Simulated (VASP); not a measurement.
# Cs2HgPdCl6 (I4/mmm) in VASP: single point with r2SCAN

Aim: the single point of Cs2HgPdCl6 with r2SCAN.

Program: VASP 6.6.1. These are calculated values, not measurements. Logs are shortened: lines on timing, memory, paths and dates and some standing lists are left out, and cuts for length are marked.

### Step 1. The cell of the first run

The structure is tetragonal, space group I4/mmm (No. 139). The conventional cell has a = 7.419 Å, b = 7.419 Å, c = 10.855 Å, α = 90.00°, β = 90.00°, γ = 90.00°. Pd (site symmetry 4/mmm) has 4 Cl at 2.29 Å within 3.0 Å. Hg (site symmetry 4/mmm) has 6 Cl at 2.30 to 2.96 Å within 3.0 Å. Cl (site symmetry 4mm) has 1 Hg at 2.30 Å within 3.0 Å. Cl (site symmetry m2m) has 1 Pd at 2.29 Å and 1 Hg at 2.96 Å within 3.0 Å. Cs (site symmetry -4m2) has 12 Cl at 3.73 to 3.79 Å and 4 Pd at 4.60 Å and 4 Hg at 4.60 Å within 4.9 Å.

### Step 2. Single point, r2SCAN

POSCAR

```
Cs2HgPdCl6
1.0
    0.0000000000      7.4191520000      0.0000000000
    7.4191520000      0.0000000000      0.0000000000
    3.7095760000      3.7095760000     -5.4276010000
Pd Hg Cl Cs
1 1 6 2
Direct
    0.0000000000      0.0000000000      0.0000000000
    0.5000000000      0.5000000000      0.0000000000
    0.2880000000      0.2880000000      0.4240000000
    0.7120000000      0.7120000000      0.5760000000
    0.2180000000      0.2180000000      0.0000000000
    0.2180000000      0.7820000000      0.0000000000
    0.7820000000      0.7820000000      0.0000000000
    0.7820000000      0.2180000000      0.0000000000
    0.7500000000      0.2500000000      0.5000000000
    0.2500000000      0.7500000000      0.5000000000
```

INCAR.step1

```
SYSTEM = Cs2HgPdCl6
PREC = Accurate
ENCUT = 520
ISMEAR = -1
SIGMA = 0.0192
LREAL = .False.
LASPH = .True.
NELM = 60
NBANDS = 52
GGA = PE
ALGO = Normal
EDIFF = 1E-4
LWAVE = .True.
LCHARG = .False.
```

INCAR.step2

```
SYSTEM = Cs2HgPdCl6
PREC = Accurate
ENCUT = 520
EDIFF = 1E-7
ISMEAR = -1
SIGMA = 0.0192
LREAL = .False.
LASPH = .True.
NELM = 60
ALGO = Normal
ISIF = 2
LWAVE = .False.
LCHARG = .True.
METAGGA = R2SCAN
LMIXTAU = .True.
LELF = .True.
LVHAR = .True.
NBANDS = 52
ISTART = 1
```

KPOINTS

```
regular mesh
0
Gamma
  4 4 4
  0 0 0
```

Potentials or basis: VASP PAW PBE potentials, release 64 (Pd, Hg, Cl, Cs_sv).

Launch:

```
$ cat potpaw_PBE.64/Pd/POTCAR potpaw_PBE.64/Hg/POTCAR potpaw_PBE.64/Cl/POTCAR potpaw_PBE.64/Cs_sv/POTCAR > POTCAR
$ cp INCAR.step1 INCAR
$ mpirun -np 1 vasp_std > vasp.out
$ cp INCAR.step2 INCAR
$ mpirun -np 1 vasp_std > vasp.out
```

OUTCAR:

```text
SYSTEM = Cs2HgPdCl6
   PREC = Accurate
   ENCUT = 520
   EDIFF = 1E-7
   ISMEAR = -1
   LREAL = .False.
   LASPH = .True.
   NELM = 60
   ISIF = 2
   METAGGA = R2SCAN
   ISTART = 1

 ion  position               nearest neighbor table
   1  0.000  0.000  0.000-   5 2.29   6 2.29   7 2.29   8 2.29
   2  0.500  0.500  0.000-   3 2.30   4 2.30   5 2.96   6 2.96   7 2.96   8 2.96
   3  0.288  0.288  0.424-   2 2.30
   4  0.712  0.712  0.576-   2 2.30
   5  0.218  0.218  0.000-   1 2.29   2 2.96
   6  0.218  0.782  0.000-   1 2.29   2 2.96
   7  0.782  0.782  0.000-   1 2.29   2 2.96
   8  0.782  0.218  0.000-   1 2.29   2 2.96
   9  0.750  0.250  0.500-
  10  0.250  0.750  0.500-

  LATTYP: Found a body centered tetragonal cell.
 ALAT       =     7.4191520000
 C/A-ratio  =     1.4631324442

  Lattice vectors:

 A1 = (  -3.7095760000,   3.7095760000,   5.4276010000)
 A2 = (   3.7095760000,  -3.7095760000,   5.4276010000)
 A3 = (   3.7095760000,   3.7095760000,  -5.4276010000)

Analysis of symmetry for initial positions (statically):
=====================================================================
 Subroutine PRICEL returns:
 Original cell was already a primitive cell.

 Routine SETGRP: Setting up the symmetry group for a
 body centered tetragonal supercell.

 Subroutine GETGRP returns: Found 16 space group operations
 (whereof 16 operations were pure point group operations)
 out of a pool of 16 trial point group operations.

The static configuration has the point symmetry D_4h.

Analysis of symmetry for dynamics (positions and initial velocities):
=====================================================================
 Subroutine PRICEL returns:
 Original cell was already a primitive cell.

 Routine SETGRP: Setting up the symmetry group for a
 body centered tetragonal supercell.

 Subroutine GETGRP returns: Found 16 space group operations
 (whereof 16 operations were pure point group operations)
 out of a pool of 16 trial point group operations.

The dynamic configuration has the point symmetry D_4h.

 Subroutine INISYM returns: Found 16 space group operations
 (whereof 16 operations are pure point group operations),
 and found     1 'primitive' translations

----------------------------------------------------------------------------------------

                                     Primitive cell

  volume of cell :     298.7559

  direct lattice vectors                    reciprocal lattice vectors
     0.000000000  7.419152000  0.000000000     0.000000000  0.134786294  0.092121731
     7.419152000  0.000000000  0.000000000     0.134786294  0.000000000  0.092121731
     3.709576000  3.709576000 -5.427601000     0.000000000  0.000000000 -0.184243462

  length of vectors
     7.419152000  7.419152000  7.548560182     0.163259788  0.163259788  0.184243462

  position of ions in fractional coordinates (direct lattice)
     0.000000000  0.000000000  0.000000000
     0.500000000  0.500000000  0.000000000
     0.288000000  0.288000000  0.424000000
     0.712000000  0.712000000  0.576000000
     0.218000000  0.218000000  0.000000000
     0.218000000  0.782000000  0.000000000
     0.782000000  0.782000000  0.000000000
     0.782000000  0.218000000  0.000000000
     0.750000000  0.250000000  0.500000000
     0.250000000  0.750000000  0.500000000

  ion indices of the primitive-cell ions
   primitive index   ion index
                 1           1
                 2           2
                 3           3
                 4           4
                 5           5
                 6           6
                 7           7
                 8           8
                 9           9
                10          10

----------------------------------------------------------------------------------------

 KPOINTS: regular mesh

Automatic generation of k-mesh.
 Grid dimensions read from file:
 generate k-points for:    4    4    4

 Generating k-lattice:

  Cartesian coordinates                     Fractional coordinates (reciprocal lattice)
     0.000000000  0.033696573  0.023030433     0.250000000  0.000000000  0.000000000
     0.033696573  0.000000000  0.023030433     0.000000000  0.250000000  0.000000000
     0.000000000  0.000000000 -0.046060866     0.000000000  0.000000000  0.250000000

  Length of vectors
     0.040814947  0.040814947  0.046060866

  Shift w.r.t. Gamma in fractional coordinates (k-lattice)
     0.000000000  0.000000000  0.000000000

 Subroutine IBZKPT returns following result:
 ===========================================

 Found     13 irreducible k-points:

 Following reciprocal coordinates:
            Coordinates               Weight
  0.000000  0.000000  0.000000      1.000000
  0.250000  0.000000  0.000000      8.000000
  0.500000  0.000000  0.000000      4.000000
  0.250000  0.250000  0.000000      8.000000
  0.500000  0.250000  0.000000     16.000000
 -0.250000  0.250000  0.000000      4.000000
  0.500000  0.500000  0.000000      2.000000
  0.000000  0.000000  0.250000      2.000000
  0.500000  0.000000  0.250000      4.000000
 -0.250000  0.000000  0.250000      8.000000
  0.500000  0.500000  0.250000      2.000000
 -0.250000 -0.250000  0.250000      4.000000
  0.000000  0.000000  0.500000      1.000000
   k-points           NKPTS =     13   k-points in BZ     NKDIM =     13   number of bands    NBANDS=     52
   number of dos      NEDOS =    301   number of ions     NIONS =     10
   total plane-waves  NPLWV = 175616
   dimension x,y,z NGX =    56 NGY =   56 NGZ =   56
   dimension x,y,z NGXF=   112 NGYF=  112 NGZF=  112
   ions per type =               1   1   6   2
   NGX,Y,Z   is equivalent  to a cutoff of  12.55, 12.55, 12.33 a.u.
   NGXF,Y,Z  is equivalent  to a cutoff of  25.10, 25.10, 24.67 a.u.
 SYSTEM =  Cs2HgPdCl6
   PREC   = accura    normal or accurate (medium, high low for compatibility)
   ISTART =      1    job   : 0-new  1-cont  2-samecut
   ICHARG =      0    charge: 1-file 2-atom 10-const
   ISPIN  =      1    spin polarized calculation?
   LNONCOLLINEAR =      F non collinear calculations
   LSORBIT =      F    spin-orbit coupling
   LASPH  =      T    aspherical Exc in radial PAW
   ENCUT  =  520.0 eV  38.22 Ry    6.18 a.u.  13.79 13.79 14.04*2*pi/ulx,y,z
   NELM   =     60;   NELMIN=  2; NELMDL=  0     # of ELM steps
   EDIFF  = 0.1E-06   stopping-criterion for ELM
   LREAL  =      F    real-space projection
   EDIFFG = 0.1E-05   stopping-criterion for IOM
   NSW    =      0    number of steps for IOM
   IBRION =     -1    ionic relax: 0-MD 1-quasi-New 2-CG
   NFREE  =      0    steps in history (QN), initial steepest desc. (CG)
   ISIF   =      2    stress and relaxation
   ISYM   =      2    0-nonsym 1-usesym 2-fastsym
   POTIM  = 0.5000    time-step for ionic-motion
   TEBEG  =    0.0;   TEEND  =   0.0 temperature during run
   PSTRESS=    0.0 pullay stress
   NELECT =      82.0000    total number of electrons
   NUPDOWN=      -1.0000    fix difference up-down
   EMIN   =  10.00;   EMAX   =-10.00  energy-range for DOS
   EFERMI =   0.00;   METHOD = LEGACY
   ISMEAR =    -1;   SIGMA  =   0.02  broadening in eV -4-tet -1-fermi 0-gaus
   EFERMI_NEDOS =   21; number of points for ismear=-14 and -15
   IALGO  =     38    algorithm
   IMIX   =      4    mixing-type and parameters
     AMIX     =   0.40;   BMIX     =  1.00
     AMIX_MAG =   1.60;   BMIX_MAG =  1.00
  volume/ion in A,a.u.               =      29.88       201.61
  Fermi-wavevector in a.u.,A,eV,Ry     =   1.063916  2.010510 15.400666  1.131917
  Thomas-Fermi vector in A             =   2.199417
   LORBIT       =      0    0 simple, 1 ext, 2 COOP (PROOUT), +10 PAW based schemes
   METAGGA = R2SCAN    functional components
   LHFCALC =     F    Hartree Fock is set to
   AEXX    =    0.0000 exact exchange contribution
   IVDW    =     0    specifies the selected vdW correction
   LEPSILON=     F    determine dielectric tensor
   LRPA    =     F    only Hartree local field effects (RPA)
 non-spin polarized calculation
  energy-cutoff  :      520.00
  volume of cell :      298.76
 maximum number of plane-waves:      8092
   NGX = 27   NGY = 27   NGZ = 29

 number of electron      82.0000012 magnetization

 Free energy of the ion-electron system (eV)
  ---------------------------------------------------
  ext. energy  EPLUGINS =         0.00000000
  ---------------------------------------------------
  free energy    TOTEN  =      -172.57508320 eV

  energy without entropy =     -172.57508320  energy(sigma->0) =     -172.57508320

 E-fermi :   1.0377     XC(G=0):  -8.8682

 val. band max:        0.6204259480   @ k =   0.0000   0.0000   0.0000
 cond. band min:       2.3100641171   @ k =   0.5000   0.5000   0.2500
 fundamental gap:      1.6896381692
 Fermi energy:         1.0376866005

 k-point     1 :       0.0000    0.0000    0.0000
  band No.  band energies     occupation
      1     -19.9932      2.00000
      2     -19.9769      2.00000
      3     -15.0676      2.00000
      4     -14.6211      2.00000
      5     -14.4093      2.00000
      6     -13.9864      2.00000
[... 44 lines left out ...]
     51       7.9310      0.00000
     52       7.9917      0.00000

 k-point     2 :       0.2500    0.0000    0.0000
  band No.  band energies     occupation
      1     -19.9902      2.00000
      2     -19.9787      2.00000
      3     -15.0542      2.00000
      4     -14.6355      2.00000
      5     -14.4078      2.00000
      6     -14.0053      2.00000
[... 44 lines left out ...]
     51       8.0730      0.00000
     52       8.1908      0.00000

 k-point     3 :       0.5000    0.0000    0.0000
  band No.  band energies     occupation
      1     -19.9839      2.00000
      2     -19.9839      2.00000
      3     -15.0390      2.00000
      4     -14.6524      2.00000
      5     -14.4063      2.00000
      6     -14.0235      2.00000
[... 44 lines left out ...]
     51       7.8453      0.00000
     52       8.2413      0.00000
[... 441 lines left out ...]
 k-point    12 :      -0.2500   -0.2500    0.2500
  band No.  band energies     occupation
      1     -19.9846      2.00000
      2     -19.9826      2.00000
      3     -15.0391      2.00000
      4     -14.6254      2.00000
      5     -14.4454      2.00000
      6     -14.0074      2.00000
[... 44 lines left out ...]
     51       8.2825      0.00000
     52       8.5280      0.00000

 k-point    13 :       0.0000    0.0000    0.5000
  band No.  band energies     occupation
      1     -19.9877      2.00000
      2     -19.9798      2.00000
      3     -15.0295      2.00000
      4     -14.6208      2.00000
      5     -14.4782      2.00000
      6     -13.9947      2.00000
[... 44 lines left out ...]
     51       8.4634      0.00000
     52       8.6288      0.00000

------------------------ aborting loop because EDIFF is reached ----------------------------------------

  FORCE on cell =-STRESS in cart. coord.  units (eV):
  Direction    XX          YY          ZZ          XY          YZ          ZX
  --------------------------------------------------------------------------------------
  -------------------------------------------------------------------------------------
  Total        2.4774633      2.4774633      2.3708166      0.0000000      0.0000000     -0.0000000
  in kB       13.2862176     13.2862176     12.7142893      0.0000000      0.0000000     -0.0000000
  external PRESSURE =      13.0955749 kB  Pullay stress =       0.0000000 kB

 VOLUME and BASIS-vectors are now :
 -----------------------------------------------------------------------------
  energy-cutoff  :      520.00
  volume of cell :      298.76
      direct lattice vectors                 reciprocal lattice vectors
     0.000000000  7.419152000  0.000000000     0.000000000  0.134786294  0.092121731
     7.419152000  0.000000000  0.000000000     0.134786294  0.000000000  0.092121731
     3.709576000  3.709576000 -5.427601000     0.000000000  0.000000000 -0.184243462

 POSITION                                       TOTAL-FORCE (eV/Angst)
 -----------------------------------------------------------------------------------
      0.00000      0.00000      0.00000         0.000000     -0.000000     -0.000000
      3.70958      3.70958      0.00000         0.000000     -0.000000     -0.000000
      3.70958      3.70958     -2.30130         0.000000     -0.000000     -0.613054
      7.41915      7.41915     -3.12630         0.000000     -0.000000      0.613054
      1.61738      1.61738      0.00000         0.249852      0.249852     -0.000000
      5.80178      1.61738      0.00000        -0.249852      0.249852      0.000000
      5.80178      5.80178      0.00000        -0.249852     -0.249852     -0.000000
      1.61738      5.80178      0.00000         0.249852     -0.249852     -0.000000
      3.70958      7.41915     -2.71380         0.000000     -0.000000      0.000000
      7.41915      3.70958     -2.71380         0.000000     -0.000000     -0.000000
 -----------------------------------------------------------------------------------
    total drift:                                0.000000     -0.000000     -0.000000

  FREE ENERGIE OF THE ION-ELECTRON SYSTEM (eV)
  ---------------------------------------------------
  free  energy   TOTEN  =      -172.5750831965 eV

  energy  without entropy=     -172.5750831965  energy(sigma->0) =     -172.57508320
```

It took 21 min on 1 thread of Intel Xeon Platinum 8375C at 2.90GHz (Ice Lake), shared host; peak memory 0.57 GiB.

What came out:

| Item | Value |
| --- | --- |
| Free energy | -172.5751 eV |
| Pressure | 1.3 GPa |
| Largest force | 0.613 eV/Å |
| Band gap on the k mesh | 1.69 eV (least direct gap 1.77 eV) |

Forces on the atoms (eV/Å):
```
Pd   0.000  0.000  0.000
Hg   0.000  0.000  0.000
Cl   0.000  0.000 -0.613
Cl   0.000  0.000  0.613
Cl   0.250  0.250  0.000
Cl  -0.250  0.250  0.000
Cl  -0.250 -0.250  0.000
Cl   0.250 -0.250  0.000
Cs   0.000  0.000  0.000
Cs   0.000  0.000  0.000
```

Caveat: the PAW data sets were made with another functional, which shifts forces and pressure a little; spin-orbit coupling is left out, which moves the levels of the heavy elements. A k mesh can miss the band edges.
